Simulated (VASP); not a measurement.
# WC in VASP: further runs

Runs on WC. Level: PBEsol. Tasks: single point, molecular dynamics.

All numbers are computed with VASP 6.6.1; they aren't measurements. Logs are shortened: lines on timing, memory, paths and dates and some standing lists are left out, and cuts for length are marked.

## 1. The cell of the first run

The typed cell holds 8 atoms: a = 6.202 Å, b = 6.202 Å, c = 3.101 Å, α = 60.00°, β = 60.00°, γ = 60.00°.

## 2. Single point, PBEsol

INCAR

```
  PREC = Accurate
  ENCUT = 520
  EDIFF = 1E-6
  ISMEAR = 1
  SIGMA = 0.1
  LREAL = F
  LASPH = T
  NELM = 120
  ALGO = Normal
  ISIF = 2
  LWAVE = F
  LCHARG = T
  GGA = PS
  LELF = T
  LVHAR = T
  NBANDS = 46
  GGA_COMPAT = F
```

KPOINTS

```
regular mesh
0
Gamma
  4 4 4
```

POSCAR

```
WC
1.0
    0.0000000000      4.3853680000      4.3853680000
    4.3853680000      0.0000000000      4.3853680000
    2.1926840000      2.1926840000      0.0000000000
W C
4 4
Direct
    0.0016191344     -0.0023164533     -0.0000563237
   -0.0023620595      0.5013493736     -0.0000166463
    0.4978810216      0.0018768094     -0.0009716402
    0.5018537783      0.4993495415      0.0012097046
    0.2483385659      0.2545797753      0.4880370359
    0.2597251816      0.7429001397      0.4976360023
    0.7459229191      0.2516542511      0.5111837821
    0.7555686319      0.7592016223      0.4943222553
```

Potentials or basis: VASP PAW PBE potentials, release 64 (W_sv, C).

Run with:

```bash
> cat potpaw_PBE.64/W_sv/POTCAR potpaw_PBE.64/C/POTCAR > POTCAR
> mpirun -np 1 vasp_std > vasp.out
```

OUTCAR:

```text
PREC = Accurate
   ENCUT = 520
   EDIFF = 1E-6
   ISMEAR = 1
   LREAL = F
   LASPH = T
   NELM = 120
   ISIF = 2
   GGA = PS

 ion  position               nearest neighbor table
   1  0.002  0.998  1.000-   8 2.13   7 2.19   5 2.21   6 2.22   6 2.22   7 2.23   3 3.09   2 3.09
                             2 3.09   3 3.09   4 3.10   4 3.11   3 3.11   2 3.11   2 3.11   3 3.11
   2  0.998  0.501  1.000-   5 2.17   8 2.17   7 2.20   5 2.20   6 2.21   8 2.22   4 3.08   1 3.09
                             4 3.09   1 3.09   3 3.10   3 3.10   1 3.11   4 3.11   1 3.11   4 3.12
   3  0.498  0.002  0.999-   8 2.17   5 2.18   6 2.18   7 2.18   5 2.21   8 2.22   1 3.09   4 3.09
                             1 3.09   2 3.10   4 3.10   4 3.10   2 3.10   1 3.11   4 3.11   1 3.11
   4  0.502  0.499  0.001-   6 2.16   7 2.16   6 2.17   5 2.19   7 2.19   8 2.25   2 3.08   3 3.09
                             2 3.09   1 3.10   3 3.10   3 3.10   1 3.11   2 3.11   3 3.11   2 3.12
   5  0.248  0.255  0.488-   2 2.17   3 2.18   4 2.19   2 2.20   1 2.21   3 2.21
   6  0.260  0.743  0.498-   4 2.16   4 2.17   3 2.18   2 2.21   1 2.22   1 2.22
   7  0.746  0.252  0.511-   4 2.16   3 2.18   4 2.19   1 2.19   2 2.20   1 2.23
   8  0.756  0.759  0.494-   1 2.13   2 2.17   3 2.17   2 2.22   3 2.22   4 2.25

  LATTYP: Found a base centered orthorhombic cell.
 ALAT       =     6.2018469016
 B/A-ratio  =     1.4142135624
 C/A-ratio  =     0.5000000000

  Lattice vectors:

 A1 = (  -2.1926840000,   2.1926840000,  -4.3853680000)
 A2 = (  -2.1926840000,   2.1926840000,   4.3853680000)
 A3 = (   2.1926840000,   2.1926840000,   0.0000000000)

Analysis of symmetry for initial positions (statically):
=====================================================================
 Subroutine PRICEL returns:
 Original cell was already a primitive cell.

 Routine SETGRP: Setting up the symmetry group for a
 base centered orthorhombic supercell.

 Subroutine GETGRP returns: Found  1 space group operations
 (whereof  1 operations were pure point group operations)
 out of a pool of  8 trial point group operations.

The static configuration has the point symmetry C_1 .

Analysis of symmetry for dynamics (positions and initial velocities):
=====================================================================
 Subroutine PRICEL returns:
 Original cell was already a primitive cell.

 Routine SETGRP: Setting up the symmetry group for a
 base centered orthorhombic supercell.

 Subroutine GETGRP returns: Found  1 space group operations
 (whereof  1 operations were pure point group operations)
 out of a pool of  8 trial point group operations.

The dynamic configuration has the point symmetry C_1 .

 Subroutine INISYM returns: Found  1 space group operations
 (whereof  1 operations are pure point group operations),
 and found     1 'primitive' translations

----------------------------------------------------------------------------------------

                                     Primitive cell

  volume of cell :      84.3370

  direct lattice vectors                    reciprocal lattice vectors
     0.000000000  4.385368000  4.385368000    -0.114015517  0.114015517  0.114015517
     4.385368000  0.000000000  4.385368000     0.114015517 -0.114015517  0.114015517
     2.192684000  2.192684000  0.000000000     0.228031034  0.228031034 -0.228031034

  length of vectors
     6.201846902  6.201846902  3.100923451     0.197480668  0.197480668  0.394961337

  position of ions in fractional coordinates (direct lattice)
     0.001619134  0.997683547  0.999943676
     0.997637940  0.501349374  0.999983354
     0.497881022  0.001876809  0.999028360
     0.501853778  0.499349542  0.001209705
     0.248338566  0.254579775  0.488037036
     0.259725182  0.742900140  0.497636002
     0.745922919  0.251654251  0.511183782
     0.755568632  0.759201622  0.494322255

  ion indices of the primitive-cell ions
   primitive index   ion index
                 1           1
                 2           2
                 3           3
                 4           4
                 5           5
                 6           6
                 7           7
                 8           8

----------------------------------------------------------------------------------------

 KPOINTS: regular mesh

Automatic generation of k-mesh.
 Grid dimensions read from file:
 generate k-points for:    4    4    4

 Generating k-lattice:

  Cartesian coordinates                     Fractional coordinates (reciprocal lattice)
    -0.028503879  0.028503879  0.028503879     0.250000000  0.000000000  0.000000000
     0.028503879 -0.028503879  0.028503879     0.000000000  0.250000000  0.000000000
     0.057007759  0.057007759 -0.057007759     0.000000000  0.000000000  0.250000000

  Length of vectors
     0.049370167  0.049370167  0.098740334

  Shift w.r.t. Gamma in fractional coordinates (k-lattice)
     0.000000000  0.000000000  0.000000000

 Subroutine IBZKPT returns following result:
 ===========================================

 Found     36 irreducible k-points:

 Following reciprocal coordinates:
            Coordinates               Weight
  0.000000  0.000000  0.000000      1.000000
  0.250000  0.000000  0.000000      2.000000
  0.000000 -0.250000  0.000000      2.000000
  0.500000  0.000000  0.000000      1.000000
  0.000000  0.500000  0.000000      1.000000
  0.250000  0.250000  0.000000      2.000000
[... 16 lines left out ...]
  0.250000  0.250000  0.250000      2.000000
 -0.250000  0.250000  0.250000      2.000000
 [... further k-points ...]
   k-points           NKPTS =     36   k-points in BZ     NKDIM =     36   number of bands    NBANDS=     46
   number of dos      NEDOS =    301   number of ions     NIONS =      8
   total plane-waves  NPLWV =  55296
   dimension x,y,z NGX =    48 NGY =   48 NGZ =   24
   dimension x,y,z NGXF=    96 NGYF=   96 NGZF=   48
   ions per type =               4   4
   NGX,Y,Z   is equivalent  to a cutoff of  12.87, 12.87, 12.87 a.u.
   NGXF,Y,Z  is equivalent  to a cutoff of  25.73, 25.73, 25.73 a.u.
 SYSTEM =  unknown system
   PREC   = accura    normal or accurate (medium, high low for compatibility)
   ISTART =      0    job   : 0-new  1-cont  2-samecut
   ICHARG =      2    charge: 1-file 2-atom 10-const
   ISPIN  =      1    spin polarized calculation?
   LNONCOLLINEAR =      F non collinear calculations
   LSORBIT =      F    spin-orbit coupling
   LASPH  =      T    aspherical Exc in radial PAW
   ENCUT  =  520.0 eV  38.22 Ry    6.18 a.u.  11.53 11.53  5.77*2*pi/ulx,y,z
   NELM   =    120;   NELMIN=  2; NELMDL= -5     # of ELM steps
   EDIFF  = 0.1E-05   stopping-criterion for ELM
   LREAL  =      F    real-space projection
   EDIFFG = 0.1E-04   stopping-criterion for IOM
   NSW    =      0    number of steps for IOM
   IBRION =     -1    ionic relax: 0-MD 1-quasi-New 2-CG
   NFREE  =      0    steps in history (QN), initial steepest desc. (CG)
   ISIF   =      2    stress and relaxation
   ISYM   =      2    0-nonsym 1-usesym 2-fastsym
   POTIM  = 0.5000    time-step for ionic-motion
   TEBEG  =    0.0;   TEEND  =   0.0 temperature during run
   PSTRESS=    0.0 pullay stress
   NELECT =      72.0000    total number of electrons
   NUPDOWN=      -1.0000    fix difference up-down
   EMIN   =  10.00;   EMAX   =-10.00  energy-range for DOS
   EFERMI =   0.00;   METHOD = LEGACY
   ISMEAR =     1;   SIGMA  =   0.10  broadening in eV -4-tet -1-fermi 0-gaus
   EFERMI_NEDOS =   21; number of points for ismear=-14 and -15
   IALGO  =     38    algorithm
   IMIX   =      4    mixing-type and parameters
     AMIX     =   0.40;   BMIX     =  1.00
     AMIX_MAG =   1.60;   BMIX_MAG =  1.00
  volume/ion in A,a.u.               =      10.54        71.14
  Fermi-wavevector in a.u.,A,eV,Ry     =   1.553029  2.934800 32.815887  2.411900
  Thomas-Fermi vector in A             =   2.657319
   LORBIT       =      0    0 simple, 1 ext, 2 COOP (PROOUT), +10 PAW based schemes
   GGA     = PS    functional components
   LHFCALC =     F    Hartree Fock is set to
   AEXX    =    0.0000 exact exchange contribution
   IVDW    =     0    specifies the selected vdW correction
   LEPSILON=     F    determine dielectric tensor
   LRPA    =     F    only Hartree local field effects (RPA)
 non-spin polarized calculation
 Methfessel and Paxton  Order N= 1 SIGMA  =   0.10
  energy-cutoff  :      520.00
  volume of cell :       84.34
 maximum number of plane-waves:      2312
 NGX is ok and might be reduce to    48
   NGX = 23   NGY = 23   NGZ = 11

 number of electron      72.0000003 magnetization

 Free energy of the ion-electron system (eV)
  ---------------------------------------------------
  ext. energy  EPLUGINS =         0.00000000
  ---------------------------------------------------
  free energy    TOTEN  =       -91.98479639 eV

  energy without entropy =      -91.97672250  energy(sigma->0) =      -91.98210509

 E-fermi :  12.3040     XC(G=0): -13.8412

 val. band max:       12.3039223414   @ k =   0.2500   0.0000   0.5000
 cond. band min:      12.3073730356   @ k =   0.0000  -0.2500   0.5000
 fundamental gap:      0.0034506942
 Fermi energy:        12.3039869269

 k-point     1 :       0.0000    0.0000    0.0000
  band No.  band energies     occupation
      1     -63.1127      2.00000
      2     -63.0769      2.00000
      3     -63.0736      2.00000
      4     -63.0598      2.00000
      5     -27.7132      2.00000
      6     -27.7119      2.00000
[... 38 lines left out ...]
     45      14.5351      0.00000
     46      14.5809      0.00000

 k-point     2 :       0.2500    0.0000    0.0000
  band No.  band energies     occupation
      1     -63.1076      2.00000
      2     -63.0796      2.00000
      3     -63.0746      2.00000
      4     -63.0611      2.00000
      5     -27.6760      2.00000
      6     -27.6331      2.00000
[... 38 lines left out ...]
     45      14.4104      0.00000
     46      14.6097      0.00000

 k-point     3 :       0.0000   -0.2500    0.0000
  band No.  band energies     occupation
      1     -63.1074      2.00000
      2     -63.0815      2.00000
      3     -63.0722      2.00000
      4     -63.0617      2.00000
      5     -27.6748      2.00000
      6     -27.6301      2.00000
[... 38 lines left out ...]
     45      14.3865      0.00000
     46      14.6344      0.00000

 k-point     4 :       0.5000    0.0000    0.0000
  band No.  band energies     occupation
      1     -63.0990      2.00000
      2     -63.0879      2.00000
      3     -63.0732      2.00000
      4     -63.0627      2.00000
      5     -27.6113      2.00000
      6     -27.6026      2.00000
[... 920 lines left out ...]
     45      15.2742      0.00000
     46      16.0089      0.00000

 k-point    23 :       0.2500    0.2500    0.2500
  band No.  band energies     occupation
      1     -63.0995      2.00000
      2     -63.0720      2.00000
      3     -63.0673      2.00000
      4     -63.0593      2.00000
      5     -27.6280      2.00000
      6     -27.6264      2.00000
[... 38 lines left out ...]
     45      14.7963      0.00000
     46      16.7146      0.00000

 k-point    24 :      -0.2500    0.2500    0.2500
  band No.  band energies     occupation
      1     -63.0893      2.00000
      2     -63.0781      2.00000
      3     -63.0705      2.00000
      4     -63.0602      2.00000
      5     -27.5414      2.00000
      6     -27.5380      2.00000
[... 38 lines left out ...]
     45      14.8543      0.00000
     46      14.9254      0.00000

 [... further k-points ...]
[... 5 lines left out ...]
  --------------------------------------------------------------------------------------
  -------------------------------------------------------------------------------------
  Total       -4.5286894     -4.5649367     -4.8472413      0.3221588      0.0622055      0.0030199
  in kB      -86.0329849    -86.7215852    -92.0846192      6.1201559      1.1817381      0.0573691
  external PRESSURE =     -88.2797298 kB  Pullay stress =       0.0000000 kB

 VOLUME and BASIS-vectors are now :
 -----------------------------------------------------------------------------
  energy-cutoff  :      520.00
  volume of cell :       84.34
      direct lattice vectors                 reciprocal lattice vectors
     0.000000000  4.385368000  4.385368000    -0.114015517  0.114015517  0.114015517
     4.385368000  0.000000000  4.385368000     0.114015517 -0.114015517  0.114015517
     2.192684000  2.192684000  0.000000000     0.228031034  0.228031034 -0.228031034

 POSITION                                       TOTAL-FORCE (eV/Angst)
 -----------------------------------------------------------------------------------
      6.56777      2.19966      4.38231        -0.005192      0.094452      0.407250
      4.39125      6.56766      6.57361         0.024410      0.001327     -0.014867
      2.19878      4.37395      2.19162         0.057539     -0.041064     -0.008473
      2.19248      2.20347      4.39065        -0.002343      0.105508      0.280536
      2.18654      2.15917      2.20548         0.232235      0.400614      0.049602
      4.34905      2.23015      4.39688         0.574700     -0.406642     -0.160004
      2.22446      4.39201      4.37474        -0.568734      0.148246      0.204926
      4.41327      4.39734      6.64283        -0.312616     -0.302441     -0.758970
 -----------------------------------------------------------------------------------
    total drift:                               -0.000044      0.000021     -0.000106

  FREE ENERGIE OF THE ION-ELECTRON SYSTEM (eV)
  ---------------------------------------------------
  free  energy   TOTEN  =       -91.9847963922 eV

  energy  without entropy=      -91.9767224958  energy(sigma->0) =      -91.98210509
```

Wall time 2.5 min (1 thread of Intel Xeon Platinum 8259CL at 2.50GHz (Skylake/Cascade Lake), shared host); peak memory 0.29 GiB.

Results:

```yaml
Free_energy: -91.9848 eV
Pressure: -8.8 GPa
Largest_force: 0.875 eV/Å
Band_gap_on_the_k_mesh: zero (bands 36 and 37 overlap by 1.89 eV)
```

Forces on the atoms (eV/Å):
```
W   -0.005  0.094  0.407
W    0.024  0.001 -0.015
W    0.058 -0.041 -0.008
W   -0.002  0.106  0.281
C    0.232  0.401  0.050
C    0.575 -0.407 -0.160
C   -0.569  0.148  0.205
C   -0.313 -0.302 -0.759
```

Caveat: the k points lie up to 0.51 Å⁻¹ apart, too coarse for converged energies and pressures of a metal; the PAW data sets were made with another functional, which shifts forces and pressure a little; spin-orbit coupling is left out, which moves the levels of the heavy elements.

## 3. Single point, PBEsol

INCAR

```
PREC     = Accurate       # precision mode
ENCUT    = 520            # plane-wave cutoff, eV
EDIFF    = 1E-6           # SCF threshold, eV
ISMEAR   = 1              # smearing method
SIGMA    = 0.1            # smearing width, eV
LREAL    = F              # projectors in reciprocal space
LASPH    = T              # aspherical terms in the spheres
NELM     = 120            # most SCF steps
ALGO     = Normal         # electronic algorithm
ISIF     = 2              # what is computed and relaxed
LWAVE    = F              # write WAVECAR
LCHARG   = F              # write CHGCAR
GGA      = PS             # functional
NBANDS   = 46             # bands
GGA_COMPAT= F
```

KPOINTS

```
Automatic mesh
0
Gamma
  4 4 4
```

POSCAR

```
WC
1.0
    0.0000000000      4.3853680000      4.3853680000
    4.3853680000      0.0000000000      4.3853680000
    2.1926840000      2.1926840000      0.0000000000
W C
4 4
Direct
    0.0036732379     -0.0036609242     -0.0011066346
   -0.0043072782      0.5025762946     -0.0006403111
    0.4960982750      0.0033797620     -0.0026089031
    0.5038533824      0.4990505928      0.0015813952
    0.2506130614      0.2567817570      0.4784859560
    0.2594009214      0.7408752242      0.5027174458
    0.7454082531      0.2489472947      0.5115262847
    0.7583937084      0.7646276208      0.4829827280
```

Potentials or basis: VASP PAW PBE potentials, release 64 (W_sv, C).

Run with:

```bash
> cat potpaw_PBE.64/W_sv/POTCAR potpaw_PBE.64/C/POTCAR > POTCAR
> mpirun -np 1 vasp_std > vasp.out
```

Run time: 2.4 min. Hardware: 1 thread of Intel Xeon Platinum 8259CL at 2.50GHz (Skylake/Cascade Lake), shared host; peak memory 0.28 GiB.

Results (log left out):

```yaml
Free_energy: -91.9521 eV
Pressure: -8.6 GPa
Largest_force: 1.245 eV/Å
Band_gap_on_the_k_mesh: zero (bands 36 and 37 overlap by 1.91 eV)
```

Forces in eV/Å, atoms in the order of the input:
```
W   -0.004  0.083  0.677
W   -0.031  0.000 -0.141
W   -0.013 -0.060 -0.118
W   -0.013  0.086  0.474
C    0.398  0.393 -0.054
C    0.441 -0.471 -0.050
C   -0.456  0.230  0.386
C   -0.322 -0.260 -1.174
```

Stress tensor (GPa, compression positive):
```
-8.81  0.74  0.04
 0.74 -8.59  0.34
 0.04  0.34 -8.52
```

Levels at points of the mesh, in eV from the Fermi level:
```csv
k point,band 33,band 34,band 35,band 36,band 37,band 38,band 39,band 40
"(0.00, 0.00, 0.00)",-2.37,-1.33,-1.07,-1.03,-0.98,-0.76,0.80,1.00
"(0.50, 0.00, 0.00)",-1.69,-1.55,-1.18,-1.16,-1.07,-1.04,-0.05,0.03
"(0.00, 0.50, 0.00)",-1.68,-1.59,-1.18,-1.13,-1.04,-1.01,-0.02,0.01
"(0.50, 0.50, 0.00)",-3.27,-3.26,-0.64,-0.38,-0.18,-0.16,1.23,1.37
"(0.00, 0.00, 0.50)",-2.50,-2.48,0.79,0.83,0.98,1.00,1.02,1.03
"(0.50, 0.00, 0.50)",-1.73,-1.69,-1.59,-1.53,1.48,1.49,1.50,1.54
"(0.00, 0.50, 0.50)",-1.72,-1.66,-1.59,-1.50,1.47,1.50,1.51,1.52
"(0.50, 0.50, 0.50)",-0.60,-0.50,0.21,0.24,0.69,0.71,1.30,1.38
```

Caveat: the k points lie up to 0.51 Å⁻¹ apart, too coarse for converged energies and pressures of a metal; the PAW data sets were made with another functional, which shifts forces and pressure a little; spin-orbit coupling is left out, which moves the levels of the heavy elements.

(Part 1 of 2 ends here.)
